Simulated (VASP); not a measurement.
# Si (Cmm2) in VASP: single point with r2SCAN

Aim: the single point of Si with r2SCAN.

Program: VASP 6.6.1. These are calculated values, not measurements. Logs are shortened: lines on timing, memory, paths and dates and some standing lists are left out, and cuts for length are marked.

## (1) The cell of the first run

Symmetry: Cmm2, No. 35, orthorhombic system. Conventional cell: a = 7.699 Å, b = 7.699 Å, c = 5.444 Å, α = 90.00°, β = 90.00°, γ = 90.00°. Si (site symmetry mm2) has 4 Si at 2.33 to 2.39 Å within 3.1 Å. Within 3.1 Å of Si (site symmetry 2) lie 4 Si at 2.36 Å. Si (site symmetry mm2) has 4 Si at 2.36 Å within 3.1 Å. Within 3.1 Å of Si (site symmetry m) lie 4 Si at 2.33 to 2.36 Å. Si (site symmetry m) has 4 Si at 2.36 to 2.39 Å within 3.1 Å.

## (2) Single point, r2SCAN (atom 1 (Si) moved +0.056 Å along Cartesian [0 1 0])

Input file POSCAR:

```
Si
1.0
    5.4442106826      0.0000000000      0.0000000000
    0.0000000000     -5.4442106826      0.0000000000
    0.0000000000      0.0000000000     -5.4442106826
Si
8
Direct
    0.5000000000      0.9896587397      1.0000000000
    0.0000000000      0.5000000000      1.0000000000
    0.0000000000      1.0000000000      0.5000000000
    0.5000000000      0.5000000000      0.5000000000
    0.7500000000      0.7500000000      0.7500000000
    0.2500000000      0.2500000000      0.7500000000
    0.2500000000      0.7500000000      0.2500000000
    0.7500000000      0.2500000000      0.2500000000
```

Input file INCAR.step1:

```
SYSTEM = Si
  ALGO = Normal
  EDIFF = 1E-4
  ENCUT = 520
  GGA = PE
  ISMEAR = 0
  LASPH = .True.
  LCHARG = .False.
  LREAL = .False.
  LWAVE = .True.
  NBANDS = 26
  NELM = 60
  PREC = Accurate
  SIGMA = 0.05
```

Input file INCAR.step2:

```
SYSTEM = Si
  ALGO = Normal
  EDIFF = 1E-7
  ENCUT = 520
  ISIF = 2
  ISMEAR = 0
  ISTART = 1
  LASPH = .True.
  LCHARG = .False.
  LMIXTAU = .True.
  LREAL = .False.
  LWAVE = .False.
  METAGGA = R2SCAN
  NBANDS = 26
  NELM = 60
  PREC = Accurate
  SIGMA = 0.05
```

Input file KPOINTS:

```
k-points
0
Gamma
  6 6 6
  0 0 0
```

Potentials or basis: VASP PAW PBE potentials, release 64 (Si).

On the command line:

```console
> cat potpaw_PBE.64/Si/POTCAR > POTCAR
> cp INCAR.step1 INCAR
> mpirun -np 1 vasp_std > vasp.out
> cp INCAR.step2 INCAR
> mpirun -np 1 vasp_std > vasp.out
```

OUTCAR:

```text
SYSTEM = Si
   EDIFF = 1E-7
   ENCUT = 520
   ISIF = 2
   ISMEAR = 0
   ISTART = 1
   LASPH = .True.
   LREAL = .False.
   METAGGA = R2SCAN
   NELM = 60
   PREC = Accurate

 ion  position               nearest neighbor table
   1  0.500  0.990  0.000-   5 2.33   7 2.33   6 2.39   8 2.39
   2  0.000  0.500  0.000-   5 2.36   6 2.36   7 2.36   8 2.36
   3  0.000  0.000  0.500-   5 2.36   6 2.36   7 2.36   8 2.36
   4  0.500  0.500  0.500-   5 2.36   6 2.36   7 2.36   8 2.36
   5  0.750  0.750  0.750-   1 2.33   2 2.36   3 2.36   4 2.36
   6  0.250  0.250  0.750-   2 2.36   3 2.36   4 2.36   1 2.39
   7  0.250  0.750  0.250-   1 2.33   2 2.36   3 2.36   4 2.36
   8  0.750  0.250  0.250-   2 2.36   3 2.36   4 2.36   1 2.39

  LATTYP: Found a simple cubic cell.
 ALAT       =     5.4442106826

  Lattice vectors:

 A1 = (   5.4442106826,   0.0000000000,   0.0000000000)
 A2 = (   0.0000000000,  -5.4442106826,   0.0000000000)
 A3 = (   0.0000000000,   0.0000000000,  -5.4442106826)

Analysis of symmetry for initial positions (statically):
=====================================================================
 Subroutine PRICEL returns:
 Original cell was already a primitive cell.

 Routine SETGRP: Setting up the symmetry group for a
 simple cubic supercell.

 Subroutine GETGRP returns: Found  4 space group operations
 (whereof  2 operations were pure point group operations)
 out of a pool of 48 trial point group operations.

The static configuration has the point symmetry C_2 .
 The point group associated with its full space group is C_2v.

Analysis of symmetry for dynamics (positions and initial velocities):
=====================================================================
 Subroutine PRICEL returns:
 Original cell was already a primitive cell.

 Routine SETGRP: Setting up the symmetry group for a
 simple cubic supercell.

 Subroutine GETGRP returns: Found  4 space group operations
 (whereof  2 operations were pure point group operations)
 out of a pool of 48 trial point group operations.

The dynamic configuration has the point symmetry C_2 .
 The point group associated with its full space group is C_2v.

 Subroutine INISYM returns: Found  4 space group operations
 (whereof  2 operations are pure point group operations),
 and found     1 'primitive' translations

----------------------------------------------------------------------------------------

                                     Primitive cell

  volume of cell :     161.3633

[... 108 lines left out ...]
   POTIM  = 0.5000    time-step for ionic-motion
   TEBEG  =    0.0;   TEEND  =   0.0 temperature during run
   PSTRESS=    0.0 pullay stress
   NELECT =      32.0000    total number of electrons
   NUPDOWN=      -1.0000    fix difference up-down
   EMIN   =  10.00;   EMAX   =-10.00  energy-range for DOS
   EFERMI =   0.00;   METHOD = LEGACY
   ISMEAR =     0;   SIGMA  =   0.05  broadening in eV -4-tet -1-fermi 0-gaus
   EFERMI_NEDOS =   21; number of points for ismear=-14 and -15
   IALGO  =     38    algorithm
   IMIX   =      4    mixing-type and parameters
     AMIX     =   0.40;   BMIX     =  1.00
     AMIX_MAG =   1.60;   BMIX_MAG =  1.00
  volume/ion in A,a.u.               =      20.17       136.12
  Fermi-wavevector in a.u.,A,eV,Ry     =   0.954677  1.804078 12.400467  0.911409
  Thomas-Fermi vector in A             =   2.083446
   LORBIT       =      0    0 simple, 1 ext, 2 COOP (PROOUT), +10 PAW based schemes
   METAGGA = R2SCAN    functional components
   LHFCALC =     F    Hartree Fock is set to
   AEXX    =    0.0000 exact exchange contribution
   IVDW    =     0    specifies the selected vdW correction
   LEPSILON=     F    determine dielectric tensor
   LRPA    =     F    only Hartree local field effects (RPA)
 non-spin polarized calculation
 Gauss-broadening in eV      SIGMA  =   0.05
  energy-cutoff  :      520.00
  volume of cell :      161.36
 maximum number of plane-waves:      4385
   NGX = 21   NGY = 21   NGZ = 21

 number of electron      32.0000002 magnetization

 Free energy of the ion-electron system (eV)
  ---------------------------------------------------
  ext. energy  EPLUGINS =         0.00000000
  ---------------------------------------------------
  free energy    TOTEN  =       -70.17878487 eV

  energy without entropy =      -70.17878487  energy(sigma->0) =      -70.17878487

 E-fermi :   5.9347     XC(G=0):  -9.8256

 val. band max:        5.7346358847   @ k =   0.0000   0.0000   0.0000
 cond. band min:       6.4436153645   @ k =   0.0000   0.1667   0.0000
 fundamental gap:      0.7089794797
 Fermi energy:         5.9346922490

 k-point     1 :       0.0000    0.0000    0.0000
  band No.  band energies     occupation
      1      -6.8132      2.00000
      2      -2.5653      2.00000
      3      -2.5196      2.00000
      4      -2.4717      2.00000
      5      -2.4716      2.00000
      6      -2.4258      2.00000
[... 685 lines left out ...]
     25      11.1113      0.00000
     26      11.1863      0.00000

 [... further k-points ...]

------------------------ aborting loop because EDIFF is reached ----------------------------------------

  FORCE on cell =-STRESS in cart. coord.  units (eV):
  Direction    XX          YY          ZZ          XY          YZ          ZX
  --------------------------------------------------------------------------------------
  -------------------------------------------------------------------------------------
  Total       -0.1856981     -0.2459431     -0.1856981      0.0000000      0.0000000      0.5304669
  in kB       -1.8437978     -2.4419704     -1.8437978      0.0000000      0.0000000      5.2670097
  external PRESSURE =      -2.0431887 kB  Pullay stress =       0.0000000 kB

 VOLUME and BASIS-vectors are now :
 -----------------------------------------------------------------------------
  energy-cutoff  :      520.00
  volume of cell :      161.36
      direct lattice vectors                 reciprocal lattice vectors
     5.444210683  0.000000000  0.000000000     0.183681356  0.000000000  0.000000000
     0.000000000 -5.444210683  0.000000000     0.000000000 -0.183681356  0.000000000
     0.000000000  0.000000000 -5.444210683     0.000000000  0.000000000 -0.183681356

 POSITION                                       TOTAL-FORCE (eV/Angst)
 -----------------------------------------------------------------------------------
      2.72211     -5.38791      0.00000         0.000000     -0.788515      0.000000
      0.00000     -2.72211      0.00000         0.000000      0.057063      0.000000
      0.00000      0.00000     -2.72211         0.000000     -0.102351      0.000000
      2.72211     -2.72211     -2.72211         0.000000      0.057063      0.000000
      4.08316     -4.08316     -4.08316         0.145030      0.199112      0.145030
      1.36105     -1.36105     -4.08316         0.126049      0.189258     -0.126049
      1.36105     -4.08316     -1.36105        -0.145030      0.199112     -0.145030
      4.08316     -1.36105     -1.36105        -0.126049      0.189258      0.126049
 -----------------------------------------------------------------------------------
    total drift:                                0.000000     -0.000050     -0.000000

  FREE ENERGIE OF THE ION-ELECTRON SYSTEM (eV)
  ---------------------------------------------------
  free  energy   TOTEN  =       -70.1787848676 eV

  energy  without entropy=      -70.1787848675  energy(sigma->0) =      -70.17878487
```

OUTCAR.step1:

```text
SYSTEM = Si
   EDIFF = 1E-4
   ENCUT = 520
   GGA = PE
   ISMEAR = 0
   LASPH = .True.
   LREAL = .False.
   NELM = 60
[... 940 lines left out ...]
      1.36105     -1.36105     -4.08316         0.126860      0.183328     -0.126860
      1.36105     -4.08316     -1.36105        -0.145538      0.192802     -0.145538
      4.08316     -1.36105     -1.36105        -0.126860      0.183328      0.126860
 -----------------------------------------------------------------------------------
    total drift:                               -0.000000     -0.000035     -0.000000

  FREE ENERGIE OF THE ION-ELECTRON SYSTEM (eV)
  ---------------------------------------------------
  free  energy   TOTEN  =       -43.3691682641 eV

  energy  without entropy=      -43.3691682641  energy(sigma->0) =      -43.36916826
```

OSZICAR.step1:

```text
N       E                     dE             d eps       ncg     rms          rms(c)
DAV:   1     0.684446964196E+02    0.68445E+02   -0.12144E+04  2704   0.102E+03
DAV:   2    -0.387754008981E+02   -0.10722E+03   -0.99405E+02  3550   0.149E+02
DAV:   3    -0.439874722306E+02   -0.52121E+01   -0.51405E+01  3474   0.303E+01
DAV:   4    -0.440716729532E+02   -0.84201E-01   -0.84036E-01  3366   0.496E+00
DAV:   5    -0.440735144937E+02   -0.18415E-02   -0.18404E-02  3448   0.687E-01    0.968E+00
DAV:   6    -0.435860508696E+02    0.48746E+00   -0.23369E-01  3060   0.184E+00    0.592E+00
DAV:   7    -0.433636398743E+02    0.22241E+00   -0.49364E-01  3098   0.279E+00    0.348E-01
DAV:   8    -0.433681344253E+02   -0.44946E-02   -0.30434E-02  3206   0.737E-01    0.135E-01
DAV:   9    -0.433689409126E+02   -0.80649E-03   -0.12545E-03  3374   0.177E-01    0.117E-01
DAV:  10    -0.433691630302E+02   -0.22212E-03   -0.29895E-04  3008   0.742E-02    0.159E-02
DAV:  11    -0.433691682641E+02   -0.52339E-05   -0.12400E-05  1808   0.191E-02
   1 F= -.43369168E+02 E0= -.43369168E+02  d E =-.178089E-10
```

Run time: 3.9 min. Hardware: 1 thread of Intel Xeon 6975P-C (Granite Rapids), shared host; peak memory 0.34 GiB.

What came out:

* Free energy: -70.1788 eV
* Pressure: -0.2 GPa
* Largest force: 0.789 eV/Å
* Band gap on the k mesh: 0.71 eV

Forces on the atoms (eV/Å):
```
Si   0.000 -0.789  0.000
Si   0.000  0.057  0.000
Si   0.000 -0.102  0.000
Si   0.000  0.057  0.000
Si   0.145  0.199  0.145
Si   0.126  0.189 -0.126
Si  -0.145  0.199 -0.145
Si  -0.126  0.189  0.126
```

Levels at points of the mesh, in eV from the valence-band top:
```
           k point  band 13  band 14  band 15  band 16  band 17  band 18  band 19  band 20
(0.00, 0.00, 0.00)    -3.02    -0.14    -0.07     0.00     0.79     0.82     0.86     0.86
(0.50, 0.00, 0.00)    -2.05    -2.05    -2.05    -2.05     1.27     1.27     3.38     3.38
(0.00, 0.50, 0.00)    -2.15    -2.08    -2.02    -1.96     1.24     1.29     3.36     3.41
(0.50, 0.50, 0.00)    -1.51    -1.48    -1.46    -1.42     2.63     2.65     2.66     2.68
(0.50, 0.00, 0.50)    -1.57    -1.48    -1.46    -1.37     2.57     2.65     2.66     2.74
(0.50, 0.50, 0.50)    -1.33    -1.33    -1.30    -1.21     1.77     1.78     1.79     1.80
```

Caveat: the cell differs from its parent crystal (atom 1 (Si) moved +0.056 Å along Cartesian [0 1 0]); the PAW data sets were made with another functional, which shifts forces and pressure a little.
